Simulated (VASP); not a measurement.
A run of VASP 6.6.1:

The input INCAR:

```
SYSTEM = GdAl
PREC     = Accurate       ! precision mode
ENCUT    = 520            ! plane-wave cutoff, eV
EDIFF    = 1E-7           ! SCF threshold, eV
ISMEAR   = -1             ! smearing method
SIGMA    = 0.1            ! smearing width, eV
LREAL    = .False.        ! projectors in reciprocal space
LASPH    = .True.         ! aspherical terms in the spheres
NELM     = 150            ! most SCF steps
ALGO     = Normal         ! electronic algorithm
ISIF     = 2              ! what is computed and relaxed
LWAVE    = .False.        ! write WAVECAR
LCHARG   = .True.         ! write CHGCAR
ISPIN    = 2              ! spin polarisation
MAGMOM   = 7 0            ! initial moments
LORBIT   = 11             ! projections on sites
LMAXMIX  = 6              ! l up to which the mixer works
GGA      = PS             ! functional
LELF     = .True.         ! ELF
LVHAR    = .True.       
NBANDS   = 22             ! bands
```

File KPOINTS:

```
regular mesh
0
Gamma
  6 6 6
  0 0 0
```

The input POSCAR:

```
GdAl
1.0
    3.5852596444      0.0000000000      0.0000000000
    0.0000000000      3.5852596444      0.0000000000
    0.0000000000      0.0000000000      3.5852596444
Gd Al
1 1
Direct
    0.0000000000      0.0000000000      0.0000000000
    0.5000000000      0.5000000000      0.5000000000
```

Potentials or basis: VASP PAW PBE potentials, release 64 (Gd, Al).

Run with:

```bash
$ cat potpaw_PBE.64/Gd/POTCAR potpaw_PBE.64/Al/POTCAR > POTCAR
$ mpirun -np 1 vasp_std > vasp.out
```

Hardware: 1 thread of Intel(R) Xeon(R) 6975P-C (Granite Rapids) (shared host).

Q: How long does it take, and how much memory?

A: It took 41 s on 1 thread of Intel(R) Xeon(R) 6975P-C (Granite Rapids) (shared host), peak memory 0.2 GiB. Counts: scf iterations 25, k points 20.
